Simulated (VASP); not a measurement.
# SbP (R3m) in VASP: single point with PBEsol

Aim: the single point of SbP with PBEsol.

Program: VASP 6.6.1. These are calculated values, not measurements. Logs are shortened: lines on timing, memory, paths and dates and some standing lists are left out, and cuts for length are marked.

### 1 The cell of the first run

Symmetry: R3m, No. 160, trigonal system. The conventional cell has a = 4.078 Å, b = 4.078 Å, c = 11.346 Å, α = 90.00°, β = 90.00°, γ = 120.00°. Sb (site symmetry 3m) has 6 P at 2.65 to 3.48 Å within 3.5 Å. P (site symmetry 3m) has 6 Sb at 2.65 to 3.48 Å within 3.5 Å.

### 2 Single point, PBEsol (As replaced by P, lengths x 0.972, strained)

INCAR

```
SYSTEM = SbP
PREC = Accurate
ENCUT = 520
EDIFF = 1E-6
ISMEAR = 0
SIGMA = 0.1
LREAL = .FALSE.
LASPH = .TRUE.
NELM = 100
ALGO = Normal
ISIF = 2
LWAVE = .FALSE.
LCHARG = .FALSE.
GGA = PS
NBANDS = 12
```

KPOINTS

```
Automatic mesh
0
G
  12 12 12
  0 0 0
```

POSCAR

```
SbP
1.0
    2.0388433695      1.1771267682      3.7819940863
   -2.0388433695      1.1771267682      3.7819940863
    0.0000000000     -2.3542535364      3.7819940863
Sb P
1 1
Direct
    0.2201296255      0.2201296255      0.2201296255
    0.7798683745      0.7798683745      0.7798683745
```

Potentials or basis: VASP PAW PBE potentials, release 64 (Sb, P).

Started as:

```sh
$ cat potpaw_PBE.64/Sb/POTCAR potpaw_PBE.64/P/POTCAR > POTCAR
$ mpirun -np 1 vasp_std > vasp.out
```

OUTCAR:

```text
SYSTEM = SbP
   PREC = Accurate
   ENCUT = 520
   EDIFF = 1E-6
   ISMEAR = 0
   LREAL = .FALSE.
   LASPH = .TRUE.
   NELM = 100
   ISIF = 2
   GGA = PS

 ion  position               nearest neighbor table
   1  0.220  0.220  0.220-   2 2.65   2 2.65   2 2.65
   2  0.780  0.780  0.780-   1 2.65   1 2.65   1 2.65

  LATTYP: Found a trigonal (rhomboedric) cell.
 ALAT       =     4.4548837227
 COS(alpha) =     0.5810859022

  Lattice vectors:

 A1 = (   2.0388433695,   1.1771267682,   3.7819940863)
 A2 = (  -2.0388433695,   1.1771267682,   3.7819940863)
 A3 = (   0.0000000000,  -2.3542535364,   3.7819940863)

Analysis of symmetry for initial positions (statically):
=====================================================================
 Subroutine PRICEL returns:
 Original cell was already a primitive cell.

 Routine SETGRP: Setting up the symmetry group for a
 trigonal (rhombohedral) supercell.

 Subroutine GETGRP returns: Found  6 space group operations
 (whereof  6 operations were pure point group operations)
 out of a pool of 12 trial point group operations.

The static configuration has the point symmetry C_3v.

Analysis of symmetry for dynamics (positions and initial velocities):
=====================================================================
 Subroutine PRICEL returns:
 Original cell was already a primitive cell.

 Routine SETGRP: Setting up the symmetry group for a
 trigonal (rhombohedral) supercell.

 Subroutine GETGRP returns: Found  6 space group operations
 (whereof  6 operations were pure point group operations)
 out of a pool of 12 trial point group operations.

The dynamic configuration has the point symmetry C_3v.

 Subroutine INISYM returns: Found  6 space group operations
 (whereof  6 operations are pure point group operations),
 and found     1 'primitive' translations

----------------------------------------------------------------------------------------

                                     Primitive cell

  volume of cell :      54.4602

  direct lattice vectors                    reciprocal lattice vectors
     2.038843369  1.177126768  3.781994086     0.245237083  0.141587696  0.088136926
    -2.038843369  1.177126768  3.781994086    -0.245237083  0.141587696  0.088136926
     0.000000000 -2.354253536  3.781994086     0.000000000 -0.283175391  0.088136926

  length of vectors
     4.454883723  4.454883723  4.454883723     0.296574476  0.296574476  0.296574476

  position of ions in fractional coordinates (direct lattice)
     0.220129626  0.220129626  0.220129626
     0.779868374  0.779868374  0.779868374

  ion indices of the primitive-cell ions
   primitive index   ion index
                 1           1
                 2           2

----------------------------------------------------------------------------------------

 KPOINTS: Automatic mesh

Automatic generation of k-mesh.
 Grid dimensions read from file:
 generate k-points for:   12   12   12

 Generating k-lattice:

  Cartesian coordinates                     Fractional coordinates (reciprocal lattice)
     0.020436424  0.011798975  0.007344744     0.083333333  0.000000000  0.000000000
    -0.020436424  0.011798975  0.007344744     0.000000000  0.083333333  0.000000000
     0.000000000 -0.023597949  0.007344744     0.000000000  0.000000000  0.083333333

  Length of vectors
     0.024714540  0.024714540  0.024714540

  Shift w.r.t. Gamma in fractional coordinates (k-lattice)
     0.000000000  0.000000000  0.000000000

 Subroutine IBZKPT returns following result:
 ===========================================

 Found    189 irreducible k-points:

 Following reciprocal coordinates:
            Coordinates               Weight
  0.000000  0.000000  0.000000      1.000000
  0.083333  0.000000 -0.000000      6.000000
  0.166667  0.000000  0.000000      6.000000
  0.250000 -0.000000  0.000000      6.000000
  0.333333 -0.000000 -0.000000      6.000000
  0.416667  0.000000 -0.000000      6.000000
[... 16 lines left out ...]
  0.500000  0.166667 -0.000000     12.000000
 -0.416667  0.166667  0.000000     12.000000
 [... further k-points ...]
   k-points           NKPTS =    189   k-points in BZ     NKDIM =    189   number of bands    NBANDS=     12
   number of dos      NEDOS =    301   number of ions     NIONS =      2
   total plane-waves  NPLWV =  46656
   dimension x,y,z NGX =    36 NGY =   36 NGZ =   36
   dimension x,y,z NGXF=    72 NGYF=   72 NGZF=   72
   ions per type =               1   1
   NGX,Y,Z   is equivalent  to a cutoff of  13.43, 13.43, 13.43 a.u.
   NGXF,Y,Z  is equivalent  to a cutoff of  26.87, 26.87, 26.87 a.u.
 SYSTEM =  SbP
   PREC   = accura    normal or accurate (medium, high low for compatibility)
   ISTART =      0    job   : 0-new  1-cont  2-samecut
   ICHARG =      2    charge: 1-file 2-atom 10-const
   ISPIN  =      1    spin polarized calculation?
   LNONCOLLINEAR =      F non collinear calculations
   LSORBIT =      F    spin-orbit coupling
   LASPH  =      T    aspherical Exc in radial PAW
   ENCUT  =  520.0 eV  38.22 Ry    6.18 a.u.   8.28  8.28  8.28*2*pi/ulx,y,z
   NELM   =    100;   NELMIN=  2; NELMDL= -5     # of ELM steps
   EDIFF  = 0.1E-05   stopping-criterion for ELM
   LREAL  =      F    real-space projection
   EDIFFG = 0.1E-04   stopping-criterion for IOM
   NSW    =      0    number of steps for IOM
   IBRION =     -1    ionic relax: 0-MD 1-quasi-New 2-CG
   NFREE  =      0    steps in history (QN), initial steepest desc. (CG)
   ISIF   =      2    stress and relaxation
   ISYM   =      2    0-nonsym 1-usesym 2-fastsym
   POTIM  = 0.5000    time-step for ionic-motion
   TEBEG  =    0.0;   TEEND  =   0.0 temperature during run
   PSTRESS=    0.0 pullay stress
   NELECT =      10.0000    total number of electrons
   NUPDOWN=      -1.0000    fix difference up-down
   EMIN   =  10.00;   EMAX   =-10.00  energy-range for DOS
   EFERMI =   0.00;   METHOD = LEGACY
   ISMEAR =     0;   SIGMA  =   0.10  broadening in eV -4-tet -1-fermi 0-gaus
   EFERMI_NEDOS =   21; number of points for ismear=-14 and -15
   IALGO  =     38    algorithm
   IMIX   =      4    mixing-type and parameters
     AMIX     =   0.40;   BMIX     =  1.00
     AMIX_MAG =   1.60;   BMIX_MAG =  1.00
  volume/ion in A,a.u.               =      27.23       183.76
  Fermi-wavevector in a.u.,A,eV,Ry     =   0.930497  1.758385 11.780266  0.865825
  Thomas-Fermi vector in A             =   2.056892
   LORBIT       =      0    0 simple, 1 ext, 2 COOP (PROOUT), +10 PAW based schemes
   GGA     = PS    functional components
   LHFCALC =     F    Hartree Fock is set to
   AEXX    =    0.0000 exact exchange contribution
   IVDW    =     0    specifies the selected vdW correction
   LEPSILON=     F    determine dielectric tensor
   LRPA    =     F    only Hartree local field effects (RPA)
 non-spin polarized calculation
 Gauss-broadening in eV      SIGMA  =   0.10
  energy-cutoff  :      520.00
  volume of cell :       54.46
 maximum number of plane-waves:      1489
 NGX is ok and might be reduce to    36
   NGX = 17   NGY = 17   NGZ = 17

 number of electron      10.0000000 magnetization

 Free energy of the ion-electron system (eV)
  ---------------------------------------------------
  ext. energy  EPLUGINS =         0.00000000
  ---------------------------------------------------
  free energy    TOTEN  =        -9.97135029 eV

  energy without entropy =       -9.97000717  energy(sigma->0) =       -9.97067873

 E-fermi :   5.6878     XC(G=0):  -9.3865

 val. band max:        5.6671739179   @ k =   0.4167   0.0833   0.0833
 cond. band min:       5.7446691299   @ k =   0.4167   0.0000  -0.0000
 fundamental gap:      0.0774952120
 Fermi energy:         5.6878307044

 k-point     1 :       0.0000    0.0000    0.0000
  band No.  band energies     occupation
      1      -7.3711      2.00000
      2       0.5986      2.00000
      3       3.6064      2.00000
      4       3.6064      2.00000
      5       3.9791      2.00000
      6       6.6769      0.00000
      7       8.1718      0.00000
      8       8.1718      0.00000
      9      11.9139      0.00000
     10      11.9139      0.00000
     11      12.8100      0.00000
     12      13.3664      0.00000

 k-point     2 :       0.0833    0.0000   -0.0000
  band No.  band energies     occupation
      1      -7.2932      2.00000
      2       0.3057      2.00000
      3       3.5406      2.00000
      4       3.5491      2.00000
      5       4.0534      2.00000
      6       6.8554      0.00000
      7       8.0478      0.00000
      8       8.1929      0.00000
      9      11.3181      0.00000
     10      11.7211      0.00000
     11      12.1910      0.00000
     12      13.8686      0.00000

 k-point     3 :       0.1667    0.0000    0.0000
  band No.  band energies     occupation
      1      -7.0612      2.00000
      2      -0.4374      2.00000
      3       3.3748      2.00000
      4       3.4050      2.00000
      5       4.2851      2.00000
      6       6.9500      0.00000
      7       7.9407      0.00000
      8       8.1682      0.00000
      9      10.6520      0.00000
     10      11.6753      0.00000
     11      11.7578      0.00000
     12      14.9550      0.00000

 k-point     4 :       0.2500   -0.0000    0.0000
  band No.  band energies     occupation
      1      -6.6814      2.00000
      2      -1.3983      2.00000
      3       3.1742      2.00000
      4       3.2921      2.00000
      5       4.5722      2.00000
      6       6.6010      0.00000
      7       7.7849      0.00000
      8       8.0033      0.00000
      9      10.7779      0.00000
     10      11.7538      0.00000
     11      12.1295      0.00000
     12      16.2512      0.00000

 k-point     5 :       0.3333   -0.0000   -0.0000
  band No.  band energies     occupation
      1      -6.1703      2.00000
      2      -2.4047      2.00000
      3       2.9963      2.00000
      4       3.2492      2.00000
      5       4.8514      2.00000
      6       6.1491      0.00000
      7       7.3504      0.00000
      8       7.7737      0.00000
      9      11.5682      0.00000
     10      12.2692      0.00000
     11      13.0218      0.00000
     12      16.3825      0.00000
[... 228 lines left out ...]
      1      -6.3562      2.00000
      2      -1.7655      2.00000
      3       2.2457      2.00000
      4       2.6520      2.00000
      5       4.5816      2.00000
      6       7.2671      0.00000
      7       7.8452      0.00000
      8       8.7655      0.00000
      9      10.2602      0.00000
     10      12.9875      0.00000
     11      13.7061      0.00000
     12      15.3580      0.00000

 k-point    22 :       0.4167    0.1667   -0.0000
  band No.  band energies     occupation
      1      -5.8407      2.00000
      2      -2.6245      2.00000
      3       1.9249      2.00000
      4       2.6735      2.00000
      5       4.4186      2.00000
      6       7.2095      0.00000
      7       8.0148      0.00000
      8       8.6539      0.00000
      9      10.5192      0.00000
     10      13.7594      0.00000
     11      14.4880      0.00000
     12      15.4391      0.00000

 k-point    23 :       0.5000    0.1667   -0.0000
  band No.  band energies     occupation
      1      -5.2708      2.00000
      2      -3.4254      2.00000
      3       1.6804      2.00000
      4       2.8583      2.00000
      5       4.3358      2.00000
      6       7.0343      0.00000
      7       7.6786      0.00000
      8       8.7829      0.00000
      9      11.4193      0.00000
     10      13.9486      0.00000
     11      14.5073      0.00000
     12      15.4999      0.00000

 k-point    24 :      -0.4167    0.1667    0.0000
  band No.  band energies     occupation
      1      -5.0126      2.00000
      2      -3.7562      2.00000
      3       1.5742      2.00000
      4       3.1464      2.00000
      5       4.3417      2.00000
      6       6.8324      0.00000
      7       7.3553      0.00000
      8       8.8323      0.00000
      9      12.2465      0.00000
     10      13.2910      0.00000
     11      13.8967      0.00000
     12      15.9219      0.00000

 [... further k-points ...]

------------------------ aborting loop because EDIFF is reached ----------------------------------------

  FORCE on cell =-STRESS in cart. coord.  units (eV):
  Direction    XX          YY          ZZ          XY          YZ          ZX
  --------------------------------------------------------------------------------------
  -------------------------------------------------------------------------------------
  Total       -1.8529575     -1.8529575     -1.0570924      0.0000000      0.0000000      0.0000000
  in kB      -54.5125929    -54.5125929    -31.0988507      0.0000000      0.0000000      0.0000000
  external PRESSURE =     -46.7080121 kB  Pullay stress =       0.0000000 kB

 VOLUME and BASIS-vectors are now :
 -----------------------------------------------------------------------------
  energy-cutoff  :      520.00
  volume of cell :       54.46
      direct lattice vectors                 reciprocal lattice vectors
     2.038843369  1.177126768  3.781994086     0.245237083  0.141587696  0.088136926
    -2.038843369  1.177126768  3.781994086    -0.245237083  0.141587696  0.088136926
     0.000000000 -2.354253536  3.781994086     0.000000000 -0.283175391  0.088136926

 POSITION                                       TOTAL-FORCE (eV/Angst)
 -----------------------------------------------------------------------------------
      0.00000      0.00000      2.49759         0.000000      0.000000      0.580449
      0.00000      0.00000      8.84837         0.000000      0.000000     -0.580449
 -----------------------------------------------------------------------------------
    total drift:                                0.000000      0.000000      0.000704

  FREE ENERGIE OF THE ION-ELECTRON SYSTEM (eV)
  ---------------------------------------------------
  free  energy   TOTEN  =        -9.9713502911 eV

  energy  without entropy=       -9.9700071668  energy(sigma->0) =       -9.97067873
```

Wall time 2.3 min (1 thread of Intel Xeon 6975P-C (Granite Rapids), shared host); peak memory 0.29 GiB.

What came out:

| Quantity | Value |
| --- | --- |
| Free energy | -9.9714 eV |
| Pressure | -4.7 GPa |
| Largest force | 0.580 eV/Å |
| Band gap on the k mesh | zero (bands 5 and 6 overlap by 0.20 eV) |

Forces in eV/Å, atoms in the order of the input:
```
Sb   0.000  0.000  0.580
P    0.000  0.000 -0.580
```

Caveat: the cell differs from its parent crystal (As replaced by P, lengths x 0.972, strained); the cell stands under tension; semilocal functionals underestimate gaps, and a narrow one can read as zero; the PAW data sets were made with another functional, which shifts forces and pressure a little; spin-orbit coupling is left out, which moves the levels of the heavy elements.

The gap in the log of VASP goes by the Fermi energy; the results here count the filled bands.